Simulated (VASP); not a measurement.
# LiHPd (P2/m) in VASP: a series of runs

Runs on LiHPd. Level: PBEsol. Tasks: single point.

Everything below comes from runs of VASP 6.6.1. Logs are shortened: lines on timing, memory, paths and dates and some standing lists are left out, and cuts for length are marked.

## 1. The cell of the first run

The structure is monoclinic, space group P2/m (No. 10). Conventional cell: a = 2.754 Å, b = 2.754 Å, c = 3.941 Å, α = 90.00°, β = 92.29°, γ = 90.00°. Li (site symmetry 2/m) is surrounded by 2 H at 1.97 Å. Around H (site symmetry 2/m) lie 4 Pd at 1.95 Å and 2 Li at 1.97 Å. Pd (site symmetry 2/m) is surrounded by 4 H at 1.95 Å.

The cell comes from a database or a generator and needn't be the stable form of this composition.

## 2. Single point, PBEsol (shear of c along a, cell held, atoms relaxed: +4.0 %)

File INCAR:

```
SYSTEM = LiHPd
ALGO = Normal ; EDIFF = 1E-6
ENCUT = 520 ; GGA = PS
ISIF = 2 ; ISMEAR = 0
LASPH = .True. ; LCHARG = .True.
LELF = .True. ; LREAL = .False.
LVHAR = .True. ; LWAVE = .False.
NBANDS = 14 ; NELM = 80
PREC = Accurate ; SIGMA = 0.1
```

File KPOINTS:

```
k-points
0
Gamma
  16 16 10
  0 0 0
```

File POSCAR:

```
LiHPd
1.0
    2.7540292841      0.0000000000      0.0000000000
    0.0000000000      2.7540292841      0.0000000000
    0.1575013620      0.0000000000      3.9375340500
Li H Pd
1 1 1
Direct
    0.5000000000      0.5000000000      0.5000000000
    0.5000000000      0.5000000000      0.0000000000
    0.0000000000      0.0000000000      0.0000000000
```

Potentials or basis: VASP PAW PBE potentials, release 64 (Li_sv, H, Pd).

On the command line:

```console
$ cat potpaw_PBE.64/Li_sv/POTCAR potpaw_PBE.64/H/POTCAR potpaw_PBE.64/Pd/POTCAR > POTCAR
$ mpirun -np 1 vasp_std > vasp.out
```

OUTCAR:

```text
SYSTEM = LiHPd
   EDIFF = 1E-6
   ENCUT = 520
   GGA = PS
   ISIF = 2
   ISMEAR = 0
   LASPH = .True.
   LREAL = .False.
   NELM = 80
   PREC = Accurate

 ion  position               nearest neighbor table
   1  0.500  0.500  0.500-   3 2.73   3 2.73   3 2.73   3 2.73   3 2.81   3 2.81   3 2.81   3 2.81

   2  0.500  0.500  0.000-   3 1.95   3 1.95   3 1.95   3 1.95
   3  0.000  0.000  0.000-   2 1.95   2 1.95   2 1.95   2 1.95   1 2.73   1 2.73   1 2.73   1 2.73
                             1 2.81   1 2.81   1 2.81   1 2.81

  LATTYP: Found a simple monoclinic cell.
 ALAT       =     2.7540292841
 B/A-ratio  =     1.0000000000
 C/A-ratio  =     1.4308790546
 COS(beta)  =    -0.0399680383

  Lattice vectors:

 A1 = (   2.7540292841,   0.0000000000,   0.0000000000)
 A2 = (   0.0000000000,  -2.7540292841,   0.0000000000)
 A3 = (  -0.1575013620,   0.0000000000,  -3.9375340500)

Analysis of symmetry for initial positions (statically):
=====================================================================
 Subroutine PRICEL returns:
 Original cell was already a primitive cell.

 Routine SETGRP: Setting up the symmetry group for a
 simple monoclinic supercell.

 Subroutine GETGRP returns: Found  4 space group operations
 (whereof  4 operations were pure point group operations)
 out of a pool of  4 trial point group operations.

The static configuration has the point symmetry C_2h.

Analysis of symmetry for dynamics (positions and initial velocities):
=====================================================================
 Subroutine PRICEL returns:
 Original cell was already a primitive cell.

 Routine SETGRP: Setting up the symmetry group for a
 simple monoclinic supercell.

 Subroutine GETGRP returns: Found  4 space group operations
 (whereof  4 operations were pure point group operations)
 out of a pool of  4 trial point group operations.

The dynamic configuration has the point symmetry C_2h.

 Subroutine INISYM returns: Found  4 space group operations
 (whereof  4 operations are pure point group operations),
 and found     1 'primitive' translations

----------------------------------------------------------------------------------------

                                     Primitive cell

  volume of cell :      29.8649

  direct lattice vectors                    reciprocal lattice vectors
     2.754029284  0.000000000  0.000000000     0.363104345  0.000000000 -0.014524174
     0.000000000  2.754029284  0.000000000     0.000000000  0.363104345  0.000000000
     0.157501362  0.000000000  3.937534050     0.000000000  0.000000000  0.253966058

  length of vectors
     2.754029284  2.754029284  3.940682818     0.363394713  0.363104345  0.253966058

  position of ions in fractional coordinates (direct lattice)
     0.500000000  0.500000000  0.500000000
     0.500000000  0.500000000  0.000000000
     0.000000000  0.000000000  0.000000000

  ion indices of the primitive-cell ions
   primitive index   ion index
                 1           1
                 2           2
                 3           3

----------------------------------------------------------------------------------------

 KPOINTS: k-points

Automatic generation of k-mesh.
 Grid dimensions read from file:
 generate k-points for:   16   16   10

 Generating k-lattice:

  Cartesian coordinates                     Fractional coordinates (reciprocal lattice)
     0.022694022  0.000000000 -0.000907761     0.062500000  0.000000000  0.000000000
     0.000000000  0.022694022  0.000000000     0.000000000  0.062500000  0.000000000
     0.000000000  0.000000000  0.025396606     0.000000000  0.000000000  0.100000000

  Length of vectors
     0.022712170  0.022694022  0.025396606

  Shift w.r.t. Gamma in fractional coordinates (k-lattice)
     0.000000000  0.000000000  0.000000000

 Subroutine IBZKPT returns following result:
 ===========================================

 Found    738 irreducible k-points:

 Following reciprocal coordinates:
            Coordinates               Weight
  0.000000  0.000000  0.000000      1.000000
  0.062500  0.000000  0.000000      2.000000
  0.125000  0.000000  0.000000      2.000000
  0.187500  0.000000  0.000000      2.000000
  0.250000  0.000000  0.000000      2.000000
  0.312500  0.000000  0.000000      2.000000
[... 16 lines left out ...]
  0.250000  0.125000  0.000000      4.000000
  0.312500  0.125000  0.000000      4.000000
 [... further k-points ...]
   k-points           NKPTS =    738   k-points in BZ     NKDIM =    738   number of bands    NBANDS=     14
   number of dos      NEDOS =    301   number of ions     NIONS =      3
   total plane-waves  NPLWV =  12000
   dimension x,y,z NGX =    20 NGY =   20 NGZ =   30
   dimension x,y,z NGXF=    40 NGYF=   40 NGZF=   60
   ions per type =               1   1   1
   NGX,Y,Z   is equivalent  to a cutoff of  12.07, 12.07, 12.66 a.u.
   NGXF,Y,Z  is equivalent  to a cutoff of  24.15, 24.15, 25.31 a.u.
 SYSTEM =  LiHPd
   PREC   = accura    normal or accurate (medium, high low for compatibility)
   ISTART =      0    job   : 0-new  1-cont  2-samecut
   ICHARG =      2    charge: 1-file 2-atom 10-const
   ISPIN  =      1    spin polarized calculation?
   LNONCOLLINEAR =      F non collinear calculations
   LSORBIT =      F    spin-orbit coupling
   LASPH  =      T    aspherical Exc in radial PAW
   ENCUT  =  520.0 eV  38.22 Ry    6.18 a.u.   5.12  5.12  7.33*2*pi/ulx,y,z
   NELM   =     80;   NELMIN=  2; NELMDL= -5     # of ELM steps
   EDIFF  = 0.1E-05   stopping-criterion for ELM
   LREAL  =      F    real-space projection
   EDIFFG = 0.1E-04   stopping-criterion for IOM
   NSW    =      0    number of steps for IOM
   IBRION =     -1    ionic relax: 0-MD 1-quasi-New 2-CG
   NFREE  =      0    steps in history (QN), initial steepest desc. (CG)
   ISIF   =      2    stress and relaxation
   ISYM   =      2    0-nonsym 1-usesym 2-fastsym
   POTIM  = 0.5000    time-step for ionic-motion
   TEBEG  =    0.0;   TEEND  =   0.0 temperature during run
   PSTRESS=    0.0 pullay stress
   NELECT =      14.0000    total number of electrons
   NUPDOWN=      -1.0000    fix difference up-down
   EMIN   =  10.00;   EMAX   =-10.00  energy-range for DOS
   EFERMI =   0.00;   METHOD = LEGACY
   ISMEAR =     0;   SIGMA  =   0.10  broadening in eV -4-tet -1-fermi 0-gaus
   EFERMI_NEDOS =   21; number of points for ismear=-14 and -15
   IALGO  =     38    algorithm
   IMIX   =      4    mixing-type and parameters
     AMIX     =   0.40;   BMIX     =  1.00
     AMIX_MAG =   1.60;   BMIX_MAG =  1.00
  volume/ion in A,a.u.               =       9.95        67.18
  Fermi-wavevector in a.u.,A,eV,Ry     =   1.271736  2.403233 22.004879  1.617313
  Thomas-Fermi vector in A             =   2.404653
   LORBIT       =      0    0 simple, 1 ext, 2 COOP (PROOUT), +10 PAW based schemes
   GGA     = PS    functional components
   LHFCALC =     F    Hartree Fock is set to
   AEXX    =    0.0000 exact exchange contribution
   IVDW    =     0    specifies the selected vdW correction
   LEPSILON=     F    determine dielectric tensor
   LRPA    =     F    only Hartree local field effects (RPA)
 non-spin polarized calculation
 Gauss-broadening in eV      SIGMA  =   0.10
  energy-cutoff  :      520.00
  volume of cell :       29.86
 maximum number of plane-waves:       824
   NGX = 11   NGY = 11   NGZ = 15

 number of electron      14.0000012 magnetization

 Free energy of the ion-electron system (eV)
  ---------------------------------------------------
  ext. energy  EPLUGINS =         0.00000000
  ---------------------------------------------------
  free energy    TOTEN  =       -12.52207291 eV

  energy without entropy =      -12.52012334  energy(sigma->0) =      -12.52109812

 E-fermi :   6.4220     XC(G=0): -11.0471

 val. band max:        6.4177259553   @ k =   0.0625   0.3125   0.4000
 cond. band min:       6.4278054649   @ k =   0.0000   0.0000   0.2000
 fundamental gap:      0.0100795096
 Fermi energy:         6.4220281252

 k-point     1 :       0.0000    0.0000    0.0000
  band No.  band energies     occupation
      1     -38.8544      2.00000
      2      -3.0730      2.00000
      3       1.3650      2.00000
      4       1.9930      2.00000
      5       4.3441      2.00000
      6       4.3441      2.00000
      7       4.7703      2.00000
      8       7.5565      0.00000
      9      11.8705      0.00000
     10      16.8244      0.00000
     11      16.8501      0.00000
     12      21.1324      0.00000
     13      21.8261      0.00000
     14      24.5626      0.00000

 k-point     2 :       0.0625    0.0000    0.0000
  band No.  band energies     occupation
      1     -38.8536      2.00000
      2      -2.9845      2.00000
      3       1.4121      2.00000
      4       2.0177      2.00000
      5       4.1867      2.00000
      6       4.3514      2.00000
      7       4.7053      2.00000
      8       7.7722      0.00000
      9      11.7277      0.00000
     10      16.3675      0.00000
     11      16.9531      0.00000
     12      20.8316      0.00000
     13      22.4130      0.00000
     14      24.5477      0.00000
[... 343 lines left out ...]
      1     -38.8401      2.00000
      2      -1.5448      2.00000
      3       2.1725      2.00000
      4       2.4406      2.00000
      5       2.9928      2.00000
      6       3.7804      2.00000
      7       4.0970      2.00000
      8       9.9989      0.00000
      9      10.5055      0.00000
     10      13.4616      0.00000
     11      16.9958      0.00000
     12      19.5480      0.00000
     13      20.8096      0.00000
     14      23.4020      0.00000

 k-point    24 :       0.3125    0.1250    0.0000
  band No.  band energies     occupation
      1     -38.8359      2.00000
      2      -1.0000      2.00000
      3       2.2523      2.00000
      4       2.5632      2.00000
      5       2.6795      2.00000
      6       3.7398      2.00000
      7       4.1455      2.00000
      8       9.1619      0.00000
      9      11.4079      0.00000
     10      13.1408      0.00000
     11      17.1140      0.00000
     12      18.8122      0.00000
     13      19.7650      0.00000
     14      23.0360      0.00000

 [... further k-points ...]

------------------------ aborting loop because EDIFF is reached ----------------------------------------

  FORCE on cell =-STRESS in cart. coord.  units (eV):
  Direction    XX          YY          ZZ          XY          YZ          ZX
  --------------------------------------------------------------------------------------
  -------------------------------------------------------------------------------------
  Total       -0.0172886      0.0020156     -0.0138800      0.0000000      0.0000000     -0.2221571
  in kB       -0.9274904      0.1081324     -0.7446256      0.0000000      0.0000000    -11.9181627
  external PRESSURE =      -0.5213279 kB  Pullay stress =       0.0000000 kB

 VOLUME and BASIS-vectors are now :
 -----------------------------------------------------------------------------
  energy-cutoff  :      520.00
  volume of cell :       29.86
      direct lattice vectors                 reciprocal lattice vectors
     2.754029284  0.000000000  0.000000000     0.363104345  0.000000000 -0.014524174
     0.000000000  2.754029284  0.000000000     0.000000000  0.363104345  0.000000000
     0.157501362  0.000000000  3.937534050     0.000000000  0.000000000  0.253966058

 POSITION                                       TOTAL-FORCE (eV/Angst)
 -----------------------------------------------------------------------------------
      1.45577      1.37701      1.96877         0.000000      0.000000      0.000000
      1.37701      1.37701      0.00000         0.000000      0.000000      0.000000
      0.00000      0.00000      0.00000        -0.000000      0.000000      0.000000
 -----------------------------------------------------------------------------------
    total drift:                               -0.000000      0.000000     -0.000000

  FREE ENERGIE OF THE ION-ELECTRON SYSTEM (eV)
  ---------------------------------------------------
  free  energy   TOTEN  =       -12.5220729130 eV

  energy  without entropy=      -12.5201233368  energy(sigma->0) =      -12.52109812
```

Wall time 1.9 min (1 thread of Intel Xeon 6975P-C, shared host); peak memory 0.42 GiB.

Results:

```
Free energy            : -12.5221 eV
Band gap on the k mesh : none (metal or under the smearing width)
```

Caveat: the cutoff is under 1.25 times the usual one of these potentials, so pressure, stress and relaxed cells hold a basis-set (Pulay) error; the PAW data sets were made with another functional, which shifts forces and pressure a little.

## 3. Single point, PBEsol (shear of c along a, cell held, atoms relaxed: +6.0 %)

File INCAR:

```
PREC = Accurate
ENCUT = 520
EDIFF = 1E-7
ISMEAR = 0
SIGMA = 0.1
LREAL = F
LASPH = T
NELM = 100
ALGO = Normal
ISIF = 2
LWAVE = F
LCHARG = F
GGA = PS
NBANDS = 14
```

File KPOINTS:

```
regular mesh
0
Gamma
  16 16 10
```

Edit POSCAR of step 2 so:

```diff
@@ -4,3 +4,3 @@
     0.0000000000      2.7540292841      0.0000000000
-    0.1575013620      0.0000000000      3.9375340500
+    0.2362520430      0.0000000000      3.9375340500
 Li H Pd
```

Potentials or basis: VASP PAW PBE potentials, release 64 (Li_sv, H, Pd).

On the command line:

```console
$ cat potpaw_PBE.64/Li_sv/POTCAR potpaw_PBE.64/H/POTCAR potpaw_PBE.64/Pd/POTCAR > POTCAR
$ mpirun -np 1 vasp_std > vasp.out
```

Wall time 2.2 min (1 thread of Intel Xeon 6975P-C, shared host); peak memory 0.42 GiB.

Results (log left out):

| Property | Result |
| --- | --- |
| Free energy | -12.5165 eV |
| Band gap on the k mesh | none (metal or under the smearing width) |

Levels at points of the mesh, in eV from the Fermi level:
| k point | band 3 | band 4 | band 5 | band 6 | band 7 | band 8 | band 9 | band 10 | band 11 | band 12 |
| --- | --- | --- | --- | --- | --- | --- | --- | --- | --- | --- |
| (0.00, 0.00, 0.00) | -5.06 | -4.43 | -2.08 | -2.08 | -1.65 | 1.13 | 5.45 | 10.40 | 10.46 | 14.69 |
| (0.50, 0.00, 0.00) | -5.08 | -4.37 | -3.68 | -3.10 | -1.88 | 1.09 | 6.28 | 7.81 | 8.34 | 10.96 |
| (0.00, 0.50, 0.00) | -5.07 | -4.36 | -3.72 | -3.10 | -1.88 | 1.08 | 6.51 | 7.58 | 8.59 | 10.70 |
| (0.50, 0.50, 0.00) | -3.60 | -3.60 | -2.67 | -0.54 | 1.59 | 1.59 | 4.85 | 6.46 | 7.59 | 10.24 |
| (0.00, 0.00, 0.50) | -5.03 | -2.65 | -2.53 | -2.21 | -2.18 | -1.65 | 10.27 | 12.58 | 13.26 | 13.52 |
| (0.50, 0.00, 0.50) | -4.88 | -4.61 | -3.08 | -2.12 | -1.95 | -0.15 | 3.22 | 6.86 | 10.99 | 14.90 |
| (0.00, 0.50, 0.50) | -4.88 | -4.61 | -3.08 | -2.12 | -1.93 | -0.19 | 3.25 | 6.79 | 10.98 | 14.93 |
| (0.50, 0.50, 0.50) | -4.11 | -4.10 | -1.98 | -0.54 | 4.20 | 4.25 | 4.60 | 6.02 | 6.31 | 6.40 |

Caveat: the cutoff is under 1.25 times the usual one of these potentials, so pressure, stress and relaxed cells hold a basis-set (Pulay) error; the PAW data sets were made with another functional, which shifts forces and pressure a little.
